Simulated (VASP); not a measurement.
# ScF3 (Pm-3m) in VASP: settings compared, part 2 of 5

VASP 6.6.1.

### 3 Band structure, HSEsol

The input, POSCAR:

```
ScF3
1.0
    4.0124500000      0.0000000000      0.0000000000
    0.0000000000      4.0124500000      0.0000000000
    0.0000000000      0.0000000000      4.0124500000
Sc F
1 3
Direct
    0.0000000000      0.0000000000      0.0000000000
    0.0000000000      0.0000000000      0.5000000000
    0.0000000000      0.5000000000      0.0000000000
    0.5000000000      0.0000000000      0.0000000000
```

The input, INCAR.step1:

```
PREC = Accurate
ENCUT = 520
EDIFF = 1E-5
ISMEAR = -1
SIGMA = 0.05
LREAL = F
LASPH = T
NELM = 80
ALGO = Normal
ISIF = 2
LWAVE = T
LCHARG = F
LMAXMIX = 4
GGA = PE
```

The input, INCAR.step2:

```
PREC = Accurate
ENCUT = 520
EDIFF = 1E-6
ISMEAR = -1
SIGMA = 0.05
LREAL = F
LASPH = T
NELM = 80
ALGO = Normal
ISIF = 2
LWAVE = F
LCHARG = F
LMAXMIX = 4
GGA = PS
LHFCALC = T
HFSCREEN = 0.2
PRECFOCK = Fast
ISTART = 1
```

The input, KPOINTS:

```
Automatic mesh
0
Gamma
  4 4 4
```

The input, KPOINTS_OPT:

```
path GXMGRX,MR
12
line-mode
reciprocal
 0.0000000000  0.0000000000  0.0000000000  G
 0.0000000000  0.5000000000  0.0000000000  X

 0.0000000000  0.5000000000  0.0000000000  X
 0.5000000000  0.5000000000  0.0000000000  M

 0.5000000000  0.5000000000  0.0000000000  M
 0.0000000000  0.0000000000  0.0000000000  G

 0.0000000000  0.0000000000  0.0000000000  G
 0.5000000000  0.5000000000  0.5000000000  R

 0.5000000000  0.5000000000  0.5000000000  R
 0.0000000000  0.5000000000  0.0000000000  X

 0.5000000000  0.5000000000  0.0000000000  M
 0.5000000000  0.5000000000  0.5000000000  R
```

Potentials or basis: VASP PAW PBE potentials, release 64 (Sc_sv, F).

Started as:

```console
> cat potpaw_PBE.64/Sc_sv/POTCAR potpaw_PBE.64/F/POTCAR > POTCAR
> cp INCAR.step1 INCAR
> mpirun -np 1 vasp_std > vasp.out
> cp INCAR.step2 INCAR
> mpirun -np 1 vasp_std > vasp.out
```

OUTCAR:

```text
PREC = Accurate
   ENCUT = 520
   EDIFF = 1E-6
   ISMEAR = -1
   LREAL = F
   LASPH = T
   NELM = 80
   ISIF = 2
   GGA = PS
   LHFCALC = T
   HFSCREEN = 0.2
   PRECFOCK = Fast
   ISTART = 1

 ion  position               nearest neighbor table
   1  0.000  0.000  0.000-   2 2.01   3 2.01   4 2.01   2 2.01   3 2.01   4 2.01
   2  0.000  0.000  0.500-   1 2.01   1 2.01
   3  0.000  0.500  0.000-   1 2.01   1 2.01
   4  0.500  0.000  0.000-   1 2.01   1 2.01

  LATTYP: Found a simple cubic cell.
 ALAT       =     4.0124500000

  Lattice vectors:

 A1 = (   4.0124500000,   0.0000000000,   0.0000000000)
 A2 = (   0.0000000000,   4.0124500000,   0.0000000000)
 A3 = (   0.0000000000,   0.0000000000,   4.0124500000)

Analysis of symmetry for initial positions (statically):
=====================================================================
 Subroutine PRICEL returns:
 Original cell was already a primitive cell.

 Routine SETGRP: Setting up the symmetry group for a
 simple cubic supercell.

 Subroutine GETGRP returns: Found 48 space group operations
 (whereof 48 operations were pure point group operations)
 out of a pool of 48 trial point group operations.

The static configuration has the point symmetry O_h .

Analysis of symmetry for dynamics (positions and initial velocities):
=====================================================================
 Subroutine PRICEL returns:
 Original cell was already a primitive cell.

 Routine SETGRP: Setting up the symmetry group for a
 simple cubic supercell.

 Subroutine GETGRP returns: Found 48 space group operations
 (whereof 48 operations were pure point group operations)
 out of a pool of 48 trial point group operations.

The dynamic configuration has the point symmetry O_h .

 Subroutine INISYM returns: Found 48 space group operations
 (whereof 48 operations are pure point group operations),
 and found     1 'primitive' translations

----------------------------------------------------------------------------------------

                                     Primitive cell

  volume of cell :      64.5995

  direct lattice vectors                    reciprocal lattice vectors
     4.012450000  0.000000000  0.000000000     0.249224289  0.000000000  0.000000000
     0.000000000  4.012450000  0.000000000     0.000000000  0.249224289  0.000000000
     0.000000000  0.000000000  4.012450000     0.000000000  0.000000000  0.249224289

  length of vectors
     4.012450000  4.012450000  4.012450000     0.249224289  0.249224289  0.249224289

  position of ions in fractional coordinates (direct lattice)
     0.000000000  0.000000000  0.000000000
     0.000000000  0.000000000  0.500000000
     0.000000000  0.500000000  0.000000000
     0.500000000  0.000000000  0.000000000

  ion indices of the primitive-cell ions
   primitive index   ion index
                 1           1
                 2           2
                 3           3
[... 31 lines left out ...]
  0.250000  0.000000  0.000000      6.000000
  0.500000  0.000000  0.000000      3.000000
  0.250000  0.250000  0.000000     12.000000
  0.500000  0.250000  0.000000     12.000000
  0.500000  0.500000  0.000000      3.000000
  0.250000  0.250000  0.250000      8.000000
  0.500000  0.250000  0.250000     12.000000
  0.500000  0.500000  0.250000      6.000000
  0.500000  0.500000  0.500000      1.000000
   k-points           NKPTS =     10   k-points in BZ     NKDIM =     64   number of bands    NBANDS=     20
   number of dos      NEDOS =    301   number of ions     NIONS =      4
   total plane-waves  NPLWV =  27000
   dimension x,y,z NGX =    30 NGY =   30 NGZ =   30
   dimension x,y,z NGXF=    60 NGYF=   60 NGZF=   60
   ions per type =               1   3
   NGX,Y,Z   is equivalent  to a cutoff of  12.43, 12.43, 12.43 a.u.
   NGXF,Y,Z  is equivalent  to a cutoff of  24.86, 24.86, 24.86 a.u.
 SYSTEM =  unknown system
   PREC   = accura    normal or accurate (medium, high low for compatibility)
   ISTART =      1    job   : 0-new  1-cont  2-samecut
   ICHARG =      0    charge: 1-file 2-atom 10-const
   ISPIN  =      1    spin polarized calculation?
   LNONCOLLINEAR =      F non collinear calculations
   LSORBIT =      F    spin-orbit coupling
   LASPH  =      T    aspherical Exc in radial PAW
   ENCUT  =  520.0 eV  38.22 Ry    6.18 a.u.   7.46  7.46  7.46*2*pi/ulx,y,z
   NELM   =     80;   NELMIN=  2; NELMDL=  0     # of ELM steps
   EDIFF  = 0.1E-05   stopping-criterion for ELM
   LREAL  =      F    real-space projection
   EDIFFG = 0.1E-04   stopping-criterion for IOM
   NSW    =      0    number of steps for IOM
   IBRION =     -1    ionic relax: 0-MD 1-quasi-New 2-CG
   NFREE  =      0    steps in history (QN), initial steepest desc. (CG)
   ISIF   =      2    stress and relaxation
   ISYM   =      3    0-nonsym 1-usesym 2-fastsym
   POTIM  = 0.5000    time-step for ionic-motion
   TEBEG  =    0.0;   TEEND  =   0.0 temperature during run
   PSTRESS=    0.0 pullay stress
   NELECT =      32.0000    total number of electrons
   NUPDOWN=      -1.0000    fix difference up-down
   EMIN   =  10.00;   EMAX   =-10.00  energy-range for DOS
   EFERMI =   0.00;   METHOD = LEGACY
   ISMEAR =    -1;   SIGMA  =   0.05  broadening in eV -4-tet -1-fermi 0-gaus
   EFERMI_NEDOS =   21; number of points for ismear=-14 and -15
   IALGO  =     38    algorithm
   IMIX   =      1    mixing-type and parameters
     AMIX     =   0.40;   BMIX     =  1.00
     AMIX_MAG =   1.60;   BMIX_MAG =  1.00
  volume/ion in A,a.u.               =      16.15       108.98
  Fermi-wavevector in a.u.,A,eV,Ry     =   1.295334  2.447827 22.829091  1.677891
  Thomas-Fermi vector in A             =   2.426861
   LORBIT       =      0    0 simple, 1 ext, 2 COOP (PROOUT), +10 PAW based schemes
   GGA     = PS    functional components
   LHFCALC =     T    Hartree Fock is set to
   PRECFOCK=fast      Normal, Fast or Accurate (Low or Medium for compatibility)
   ENCUT4O =  -1.0   cutoff for four orbital integrals eV
   NKREDX  =     1    reduce k-point grid by
   NKREDY  =     1    reduce k-point grid by
   NKREDZ  =     1    reduce k-point grid by
   AEXX    =    0.2500 exact exchange contribution
   HFSCREEN=    0.2000 screening length (either q_TF or 0.3 A-1)
   HFSCREENC=   0.2000 screening length for correlation (either q_TF or 0.3 A-1)
   ENCUTFOCK=  -1.0 apply spherical cutoff to Coloumb kernel
   IVDW    =     0    specifies the selected vdW correction
   LEPSILON=     F    determine dielectric tensor
   LRPA    =     F    only Hartree local field effects (RPA)
 non-spin polarized calculation
  energy-cutoff  :      520.00
  volume of cell :       64.60
 maximum number of plane-waves:      1763
 NGX is ok and might be reduce to    30
  NGX = 16; NGY = 16; NGZ = 16

 number of electron      31.9999963 magnetization

 Free energy of the ion-electron system (eV)
  ---------------------------------------------------
  ext. energy  EPLUGINS =         0.00000000
  ---------------------------------------------------
  free energy    TOTEN  =       -34.67848880 eV

  energy without entropy =      -34.67848880  energy(sigma->0) =      -34.67848880

 E-fermi :  -3.9886     XC(G=0):  -6.8590

 val. band max:       -5.2114111392   @ k =   0.5000   0.5000   0.5000
 cond. band min:       3.6100856779   @ k =   0.0000   0.0000   0.0000
 fundamental gap:      8.8214968171
 Fermi energy:        -3.9885516910

 k-point     1 :       0.0000    0.0000    0.0000
  band No.  band energies     occupation
      1     -53.8240      2.00000
      2     -31.0164      2.00000
      3     -31.0164      2.00000
      4     -31.0164      2.00000
      5     -26.7666      2.00000
      6     -26.4803      2.00000
[... 219 lines left out ...]
     19       5.3751      0.00000
     20       8.4140      0.00000

------------------------ aborting loop because EDIFF is reached ----------------------------------------

  FORCE on cell =-STRESS in cart. coord.  units (eV):
  Direction    XX          YY          ZZ          XY          YZ          ZX
  --------------------------------------------------------------------------------------
  -------------------------------------------------------------------------------------
  Total        0.0282478      0.0282478      0.0282478      0.0000000     -0.0000000      0.0000000
  in kB        0.7005945      0.7005945      0.7005945      0.0000000     -0.0000000      0.0000000
  external PRESSURE =       0.7005945 kB  Pullay stress =       0.0000000 kB

 VOLUME and BASIS-vectors are now :
 -----------------------------------------------------------------------------
  energy-cutoff  :      520.00
  volume of cell :       64.60
      direct lattice vectors                 reciprocal lattice vectors
     4.012450000  0.000000000  0.000000000     0.249224289  0.000000000  0.000000000
     0.000000000  4.012450000  0.000000000     0.000000000  0.249224289  0.000000000
     0.000000000  0.000000000  4.012450000     0.000000000  0.000000000  0.249224289

 POSITION                                       TOTAL-FORCE (eV/Angst)
 -----------------------------------------------------------------------------------
      0.00000      0.00000      0.00000         0.000000      0.000000      0.000000
      0.00000      0.00000      2.00623         0.000000      0.000000      0.000000
      0.00000      2.00623      0.00000         0.000000      0.000000      0.000000
      2.00623      0.00000      0.00000         0.000000      0.000000      0.000000
 -----------------------------------------------------------------------------------
    total drift:                                0.000000     -0.000010     -0.000006

  FREE ENERGIE OF THE ION-ELECTRON SYSTEM (eV)
  ---------------------------------------------------
  free  energy   TOTEN  =       -34.6784887979 eV

  energy  without entropy=      -34.6784887979  energy(sigma->0) =      -34.67848880
```

It took 36 min on 1 thread of Intel Xeon Platinum 8488C (Sapphire Rapids), shared host; peak memory 0.32 GiB.

Results:

```yaml
Free_energy: -34.6785 eV
Pressure: 0.1 GPa
Band_gap_on_the_k_mesh: 8.82 eV, indirect (least direct gap 9.33 eV)
Band_gap_along_the_path: 8.82 eV, indirect (least direct gap 9.33 eV)
```

Levels at the corners of the path, in eV from the valence-band top:
```csv
point,band 13,band 14,band 15,band 16,band 17,band 18,band 19,band 20
Γ,-0.61,-0.51,-0.51,-0.51,8.82,8.82,8.82,10.02
X,-1.17,-0.74,-0.54,-0.54,8.87,9.78,9.78,10.60
X,-1.17,-0.74,-0.54,-0.54,8.87,9.78,9.78,10.60
M,-1.15,-0.98,-0.98,0.00,9.83,9.83,10.52,11.28
M,-1.15,-0.98,-0.98,0.00,9.83,9.83,10.52,11.28
Γ,-0.61,-0.51,-0.51,-0.51,8.82,8.82,8.82,10.02
Γ,-0.61,-0.51,-0.51,-0.51,8.82,8.82,8.82,10.01
R,-2.32,0.00,0.00,0.00,10.59,10.59,10.59,13.64
R,-2.32,0.00,0.00,0.00,10.59,10.59,10.59,13.63
X,-1.17,-0.74,-0.54,-0.54,8.87,9.78,9.78,10.60
M,-1.15,-0.98,-0.98,0.00,9.83,9.83,10.52,11.28
R,-2.32,0.00,0.00,0.00,10.59,10.59,10.59,13.63
```

Caveat: the PAW data sets were made with another functional, which shifts forces and pressure a little.

[end of part 2 of 5]
